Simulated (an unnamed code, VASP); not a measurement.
**Cross-check of C (Graphite) between VASP and the unnamed code**

One calculation is typed for both programs; each brings its own data sets. How far apart do they land? The structure shown comes from an earlier run, which isn't shown and may have moved the atoms alone.

Method: plane waves, with VASP 6.6.1 beside it; PBEsol, in the unnamed code.

### Step 1. Set-up

The structure is hexagonal, space group P6_3/mmc (No. 194). Conventional cell: a = 2.459 Å, b = 2.459 Å, c = 7.258 Å, α = 90.00°, β = 90.00°, γ = 120.00°. C has 3 C at 1.42 Å nearest. Nearest to C lie 3 C at 1.42 Å.

### Step 2. The unnamed code: elastic constants, PBEsol

The unnamed code runs on its default PAW (the set named soft_2) files.

Elastic constants are differences of stresses under small strains, so they test the stress and the mesh.

The input, input.yaml:

```yaml
crystal:
  lattice:
    - [2.4588734315, 0.0, 0.0]
    - [-1.2294367158, 2.1294468564, 0.0]
    - [0.0, 0.0, 7.2581882159]
  atoms:
    - { symbol: C, position: [0.0, 0.0, 0.25] }
    - { symbol: C, position: [0.0, 0.0, 0.75] }
    - { symbol: C, position: [0.3333333333, 0.6666666667, 0.25] }
    - { symbol: C, position: [0.6666666667, 0.3333333333, 0.75] }
kpoints:
  mp_grid: { grid: [24, 24, 8] }
hamiltonian:
  xc: pbesol
scf:
  occupations: { method: methfessel_paxton, width: 0.25 }
output:
  forces: true
  stress: true
  eigenvalues: true
basis:
  ecutwfc: 550.0
elastic:
  mode: relaxed_ion
  stencil: two_point
  amplitude: 0.01
```

On the command line:

```console
$ dft run input.yaml --threads 4 --pin off --max-ram 16384MiB --backend cpu --events-out ev --progress --plain --runs-dir out
```

Numbers of over 12 decimals in the logs are rounded to 6 here.

The log of the run:

```text
Engine: dft, x86_64-unknown-linux-gnu
Pseudopotentials: kind: paw
Pseudopotential: C, paw, valence charge 4, recommended cutoff 420 eV (normal), C.paw
Functional definition: PBEsol
  exchange = pbesol_x
  correlation = pbesol_c
Crystal: 4 atoms, lattice volume = 38.004 Å³
Basis set: ecut = 550 eV, 1131 PW (Γ), exchange–correlation on 40×40×120 points (8 copies of the dense FFT grid, shifted against one another)
Bands: 12, of which v1, the nominal top of the filled ones, is band 8 counted from 1 (7 counted from 0)
Symmetry: 24 space group operations
Space group: P63/mmc (ITA 194), of the structure as read, at distance tolerance 3.4e-5 Å
k-points: 305 of 4608
Non-local potential: C, projectors of the file, l = 0: 2, l = 1: 2, l = 2: 1
PAW form: soft (Blöchl's): semilocal exchange-correlation on the pseudo side does not see the compensation charge
PAW frozen core: C, regenerated for the run's functional, and the local potential with it (the file was generated under x = pbe(κ = 0.804, μ = 0.219515), c = pbe(β = 0.066725))
PAW one-centre angular grid: C, 110 points (default); XC on 64 Gauss nodes
Initial density: superposition of atomic densities (neutral atoms: chi_scale 0, normalization atom), corrected by the library's trained network
Initial wavefunctions: pseudopotential atomic-orbital guess
Functional: x = pbesol(κ = 0.804, μ = 0.123457), c = pbesol(β = 0.046)
SCF iter   1: F=—  HF=-986.775618 eV  |F-HF|=—  |Δ(HF+E_count)|=         —  Δρ=3.55e-3  dr2=2.31e-3  ethr=1.77e-3  ⟨swp⟩=4.8  Hψ=19792  notcnv=0
preconditioner: auto → none  [metal: Δε(μ)=0.005 eV  Ē_g=15.567 eV  σ=0.250 eV  W_gap=0.02  n_scr=4 (ndim 8)  ℏωp=24.1 eV  f_vac=0.070  D(μ)=0.05/eV (n_scr^D=0)  sad-step TF]
SCF iter   2: F=—  HF=-986.775795 eV  |F-HF|=—  |Δ(HF+E_count)|=   1.77e-4  S|Δr|=    0.00e0  Δρ=2.04e-3  dr2=8.89e-4  ethr=1.45e-5  ⟨swp⟩=1.8  Hψ=7353  notcnv=0
SCF iter   3: F=—  HF=-986.775798 eV  |F-HF|=—  |Δ(HF+E_count)|=   3.49e-6  S|Δr|=    0.00e0  Δρ=2.95e-4  dr2=2.42e-5  ethr=5.55e-6  ⟨swp⟩=2.2  Hψ=6145  notcnv=0
SCF iter   4: F=—  HF=-986.775809 eV  |F-HF|=—  |Δ(HF+E_count)|=   1.10e-5  S|Δr|=    0.00e0  Δρ=1.61e-4  dr2=7.01e-6  ethr=1.51e-7  ⟨swp⟩=2.0  Hψ=6042  notcnv=0
SCF iter   5: F=—  HF=-986.775808 eV  |F-HF|=—  |Δ(HF+E_count)|=   9.99e-7  S|Δr|=    0.00e0  Δρ=4.23e-5  dr2=4.36e-7  ethr=4.38e-8  ⟨swp⟩=2.6  Hψ=6109  notcnv=0
SCF iter   6: F=—  HF=-986.775808 eV  |F-HF|=—  |Δ(HF+E_count)|=   4.01e-7  S|Δr|=    0.00e0  Δρ=1.07e-5  dr2=2.73e-8  ethr=2.72e-9  ⟨swp⟩=2.3  Hψ=6026  notcnv=0
SCF iter   7: F=—  HF=-986.775808 eV  |F-HF|=—  |Δ(HF+E_count)|=   7.94e-9  S|Δr|=    0.00e0  Δρ=2.38e-6  dr2=8.71e-10  ethr=1.71e-10  ⟨swp⟩=2.6  Hψ=6151  notcnv=0
SCF iter   8: F=—  HF=-986.775808 eV  |F-HF|=—  |Δ(HF+E_count)|=  3.83e-10  S|Δr|=    0.00e0  Δρ=1.81e-7  dr2=6.05e-12  ethr=5.44e-12  ⟨swp⟩=2.5  Hψ=6049  notcnv=0
SCF iter   9: F=-986.775808 eV  HF=-986.775808 eV  |F-HF|=4.55e-13  |Δ(HF+E_count)|=  2.39e-12  S|Δr|=    0.00e0  Δρ=1.05e-8  dr2=2.77e-14  ethr=1.00e-12  ⟨swp⟩=4.0  Hψ=17122  notcnv=0
SCF 1 converged in 9 iterations: F = -986.775808 eV  dr2 = 2.77e-14
  greatest PAW one-centre occupation: 0.673 electrons in one spin orbital (limit 2), on the C atom at site 1 (counted from 0), in its partial waves of l = 0
Crystal: 4 atoms, lattice volume = 37.624 Å³
Basis set: ecut = 550 eV, 1123 PW (Γ), exchange–correlation on 40×40×120 points (8 copies of the dense FFT grid, shifted against one another)
Symmetry: 8 space group operations
k-points: 785 of 4608
Initial density: handed on by an earlier stage of this run
Initial wavefunctions: pseudopotential atomic-orbital guess (no wavefunctions were taken with the density)
iter 1 solved again at ethr=5.04e-5 eV; its pass at ethr=3.10e-3 eV (dr2=8.06e-3 eV) is discarded
[...]
preconditioner: auto → none  [metal: Δε(μ)=0.037 eV  Ē_g=15.690 eV  σ=0.250 eV  W_gap=0.13  n_scr=4 (ndim 8)  ℏωp=24.2 eV  f_vac=0.070  D(μ)=0.05/eV (n_scr^D=0)]
[...]
SCF 19 converged in 8 iterations: F = -986.775789 eV  dr2 = 3.50e-15
relax step   2: F+E_penalty+E_count = -986.77578948 eV  Δ(F+E_penalty+E_count) = -2.134e-8 eV  max|allowed force component| = 9.479e-5 eV/Å  Δτ_max = 0.0002 Å  (8 SCF iters, accepted)
[...]
SCF iter   6: F=—  HF=-986.775790 eV  |F-HF|=—  |Δ(HF+E_count)|=  3.55e-11  S|Δr|=    0.00e0  Δρ=3.17e-7  dr2=2.95e-11  ethr=1.17e-12  ⟨swp⟩=2.4  Hψ=23744  notcnv=0
SCF iter   7: F=—  HF=-986.775790 eV  |F-HF|=—  |Δ(HF+E_count)|=  6.59e-12  S|Δr|=    0.00e0  Δρ=7.12e-8  dr2=5.20e-13  ethr=1.85e-13 (applied; sched 1.00e-12)  ⟨swp⟩=2.5  Hψ=24563  notcnv=0
SCF iter   8: F=-986.775790 eV  HF=-986.775790 eV  |F-HF|=0.00e0  |Δ(HF+E_count)|=  1.14e-13  S|Δr|=    0.00e0  Δρ=1.06e-8  dr2=1.24e-14  ethr=1.00e-12  ⟨swp⟩=4.6  Hψ=51045  notcnv=0
SCF 20 converged in 8 iterations: F = -986.775790 eV  dr2 = 1.24e-14
relax step   3: F+E_penalty+E_count = -986.77578950 eV  Δ(F+E_penalty+E_count) = -2.124e-8 eV  max|allowed force component| = 4.580e-5 eV/Å  Δτ_max = 0.0006 Å  (8 SCF iters, accepted)
iter 1 solved again at ethr=1.00e-12 eV; its pass at ethr=3.10e-3 eV (dr2=1.07e-11 eV) is discarded
SCF iter   1: F=—  HF=-986.775776 eV  |F-HF|=—  |Δ(HF+E_count)|=         —  Δρ=4.47e-7  dr2=1.21e-11  ethr=1.00e-12  ⟨swp⟩=2.5  Hψ=112005  notcnv=0
SCF iter   2: F=—  HF=-986.775790 eV  |F-HF|=—  |Δ(HF+E_count)|=   1.34e-5  S|Δr|=    0.00e0  Δρ=2.32e-7  dr2=4.55e-12  ethr=7.59e-14 (applied; sched 1.00e-12)  ⟨swp⟩=3.0  Hψ=33426  notcnv=0
SCF iter   3: F=—  HF=-986.775790 eV  |F-HF|=—  |Δ(HF+E_count)|=  4.21e-12  S|Δr|=    0.00e0  Δρ=1.52e-7  dr2=1.59e-12  ethr=2.85e-14 (applied; sched 1.00e-12)  ⟨swp⟩=1.7  Hψ=16484  notcnv=0
SCF iter   4: F=—  HF=-986.775790 eV  |F-HF|=—  |Δ(HF+E_count)|=  2.39e-12  S|Δr|=    0.00e0  Δρ=1.09e-7  dr2=7.64e-13  ethr=9.95e-15 (applied; sched 1.00e-12)  ⟨swp⟩=1.0  Hψ=14664  notcnv=0
SCF iter   5: F=—  HF=-986.775790 eV  |F-HF|=—  |Δ(HF+E_count)|=  1.14e-12  S|Δr|=    0.00e0  Δρ=7.93e-8  dr2=3.77e-13  ethr=4.77e-15 (applied; sched 1.00e-12)  ⟨swp⟩=1.1  Hψ=14709  notcnv=0
SCF iter   6: F=-986.775790 eV  HF=-986.775790 eV  |F-HF|=2.27e-13  |Δ(HF+E_count)|=  3.41e-13  S|Δr|=    0.00e0  Δρ=3.64e-8  dr2=8.60e-14  ethr=1.00e-12  ⟨swp⟩=3.0  Hψ=54184  notcnv=0
SCF 21 converged in 6 iterations: F = -986.775790 eV  dr2 = 8.60e-14
SCF converged after 9 iterations
Stability not checked: this state was not tested for a lower state beside it, because cold or Methfessel-Paxton smearing, or corrected tetrahedra, fill the levels in a way that the test cannot read (fill_not_monotonic; see scf.lower_state_search)
Free energy (F): -986.775808 eV
Harris-Foulkes:  -986.775808 eV  (|F-HF|=4.55e-13)
Internal energy: -986.775628 eV  (E = F + TS)
E sigma→0 (E₀):  -986.775763 eV
Entropy (-TS):   -0.000181 eV (-0.045 meV/atom)
Fermi energy:    6.113384 eV
--- Per-component energies (eV) ---
  E_band       = -48.428440
  E_kinetic    = 363.123488
  E_local      = -698.645354  (includes V_loc(G=0)·N_el)
  E_nonlocal   = 109.848640
  E_hartree    = 220.806545
  E_xc         = -190.301922
  E_vxc        = -236.504969  (∫ρ·V_xc dr)
  E_paw        = -381.972850  (= ΣΔE_a)
  E_vpaw       = -27.863349  (= ΣTr[D̂ρ^β])
  E_aug_tail   = 0.000014  (compensation charges beyond the density's cutoff)
  E_ewald      = -409.718591
  E_core_change = 0.084402  (= ΣΔE_core)
  E_smearing   = -0.000181  (= −TS)
  E_closure    = 0.000000  (closes the sum)
  Σ components = -986.775808   (vs F -986.775808, Δ=0.00e0)
--- Forces (eV/Å), atoms counted from 1 ---
  atom   1  C      0.00000000    -0.00000000     0.00000000
  atom   2  C      0.00000000     0.00000000     0.00000000
  atom   3  C      0.00000000     0.00000000     0.00000000
  atom   4  C      0.00000000    -0.00000000     0.00000000
  max |Σ_I F_I| component: 7.40e-17 eV/Å
--- Stress (GPa, compression-positive) ---
       -0.006846      -0.000000       0.000000
       -0.000000      -0.006846       0.000000
        0.000000       0.000000       0.026380
  P = ⅓ Tr σ = 0.0042 GPa (0.042 kbar)
--- Band table (eV; the first three rows and the last of 305) ---
  k-point 0: bands = [... 4 lower, 3.1276, 3.1276, 3.1355, 3.1355, 9.6326, 14.4747, 14.4747, 14.5005]
  k-point 1: bands = [... 4 lower, 3.1279, 3.1279, 3.1352, 3.1352, 9.7810, 14.4335, 14.4757, 14.4757]
  k-point 2: bands = [... 4 lower, 3.1288, 3.1288, 3.1343, 3.1343, 10.2100, 13.6419, 14.4784, 14.4784]
  k-point 304: bands = [... 4 lower, -4.5355, -4.5355, 6.1151, 6.1151, 6.1245, 6.1245, 16.1680, 16.1680]
--- Elastic constants: 3 strain directions × 2 members + reference (group order 24) ---
  dense FFT box of the reference and of every strained cell: 20×20×60
  strains applied: 11, 33, 23; error gains: componentwise 1.00 (the most a stress slope's error grows in a printed constant), spectral 1.41 (1 for all six strains in a standard setting)
  C = ∂σ_k/∂η_j (tension-positive GPa; Voigt order 11 22 33 23 13 12):
       981.023    186.172     -0.870      0.000      0.000      0.000
       186.172    981.023     -0.870      0.000      0.000      0.000
        -0.838     -0.838      8.330      0.000      0.000      0.000
         0.000      0.000      0.000      1.555      0.000      0.000
         0.000      0.000      0.000      0.000      1.555      0.000
         0.000     -0.000      0.000      0.000      0.000    397.426
  reference stress σ⁰ (GPa):      0.007      0.007     -0.026     -0.000     -0.000      0.000
  C* (energy form; C + prestress term) asymmetry max|C*_kj − C*_jk| = 1.579e-3 GPa — a small one proves nothing (zero by symmetry where the batch's group is 432, −43m or m−3m); a large one is finite-difference/SCF noise where every solve meets its electron count
  moduli (Voigt/Reuss/Hill, GPa): K = 259.92/8.19/134.06   G = 199.17/3.45/101.31   E = 242.77   ν = 0.198
  mechanically stable: yes (min eigenvalue of sym C = 1.56 GPa)
  harmonic check of the ions' relaxations: strain 23: 1 pair too noisy to judge: this check cannot speak for C14 to C64 (a tighter `scf.convergence.dr2_threshold` may let it)
  the stresses are not corrected for the forces that the relaxations left standing (`elastic.f_tol`)
  strain η (Voigt 11):  stress-route row diagonal C_11 = 981.02 GPa, energy-path curvature d²(F+E_count+ΔE)/dδ²/Ω₀ = 980.89 GPa
         δ    σ_11 (GPa)             F (eV)   n_scf  n_hpsi   n_pw
    -1.000e-2     -10.0679        -986.7639810       8  182868   1127   relax 5 steps, max|allowed force component| 3.60e-5 eV/Å
     1.000e-2       9.5526        -986.7643675       8  183637   1144   relax 3 steps, max|allowed force component| 1.56e-5 eV/Å
  strain η (Voigt 33):  stress-route row diagonal C_33 = 8.33 GPa, energy-path curvature d²(F+E_count+ΔE)/dδ²/Ω₀ = 8.31 GPa
         δ    σ_33 (GPa)             F (eV)   n_scf  n_hpsi   n_pw
    -1.000e-2      -0.1186        -986.7756390       8   86808   1125   relax 0 steps, max|allowed force component| 1.67e-16 eV/Å
     1.000e-2       0.0480        -986.7757789       6   73956   1156   relax 0 steps, max|allowed force component| 1.85e-16 eV/Å
  strain η (Voigt 23):  stress-route row diagonal C_44 = 1.56 GPa, energy-path curvature d²(F+E_count+ΔE)/dδ²/Ω₀ = 1.56 GPa
         δ    σ_23 (GPa)             F (eV)   n_scf  n_hpsi   n_pw
    -1.000e-2      -0.0156        -986.7757895       6  262765   1131   relax 3 steps, max|allowed force component| 4.62e-5 eV/Å
     1.000e-2       0.0156        -986.7757895       6  262852   1131   relax 3 steps, max|allowed force component| 4.58e-5 eV/Å
```

It took 47 s on 4 threads of AMD EPYC 9R45 (Zen 5), shared host; peak memory 1.1 GiB.

(Continued in part 2 of 2.)

[Lines on the potential files, build, host, timing and source positions are cut from VASP's logs without a mark.]

[Logs are printed without paths, hosts, clocks, repeated set-up lines and the standing remarks that a program may print on its own settings, such as how far it seeks lower states.]

[Hosts, paths, dates, database ids (printed as entryN), source tags and the programs' standing remarks are cut or masked in the printed files.]

[VASP runs that did not converge can be left out without a line of their own.]
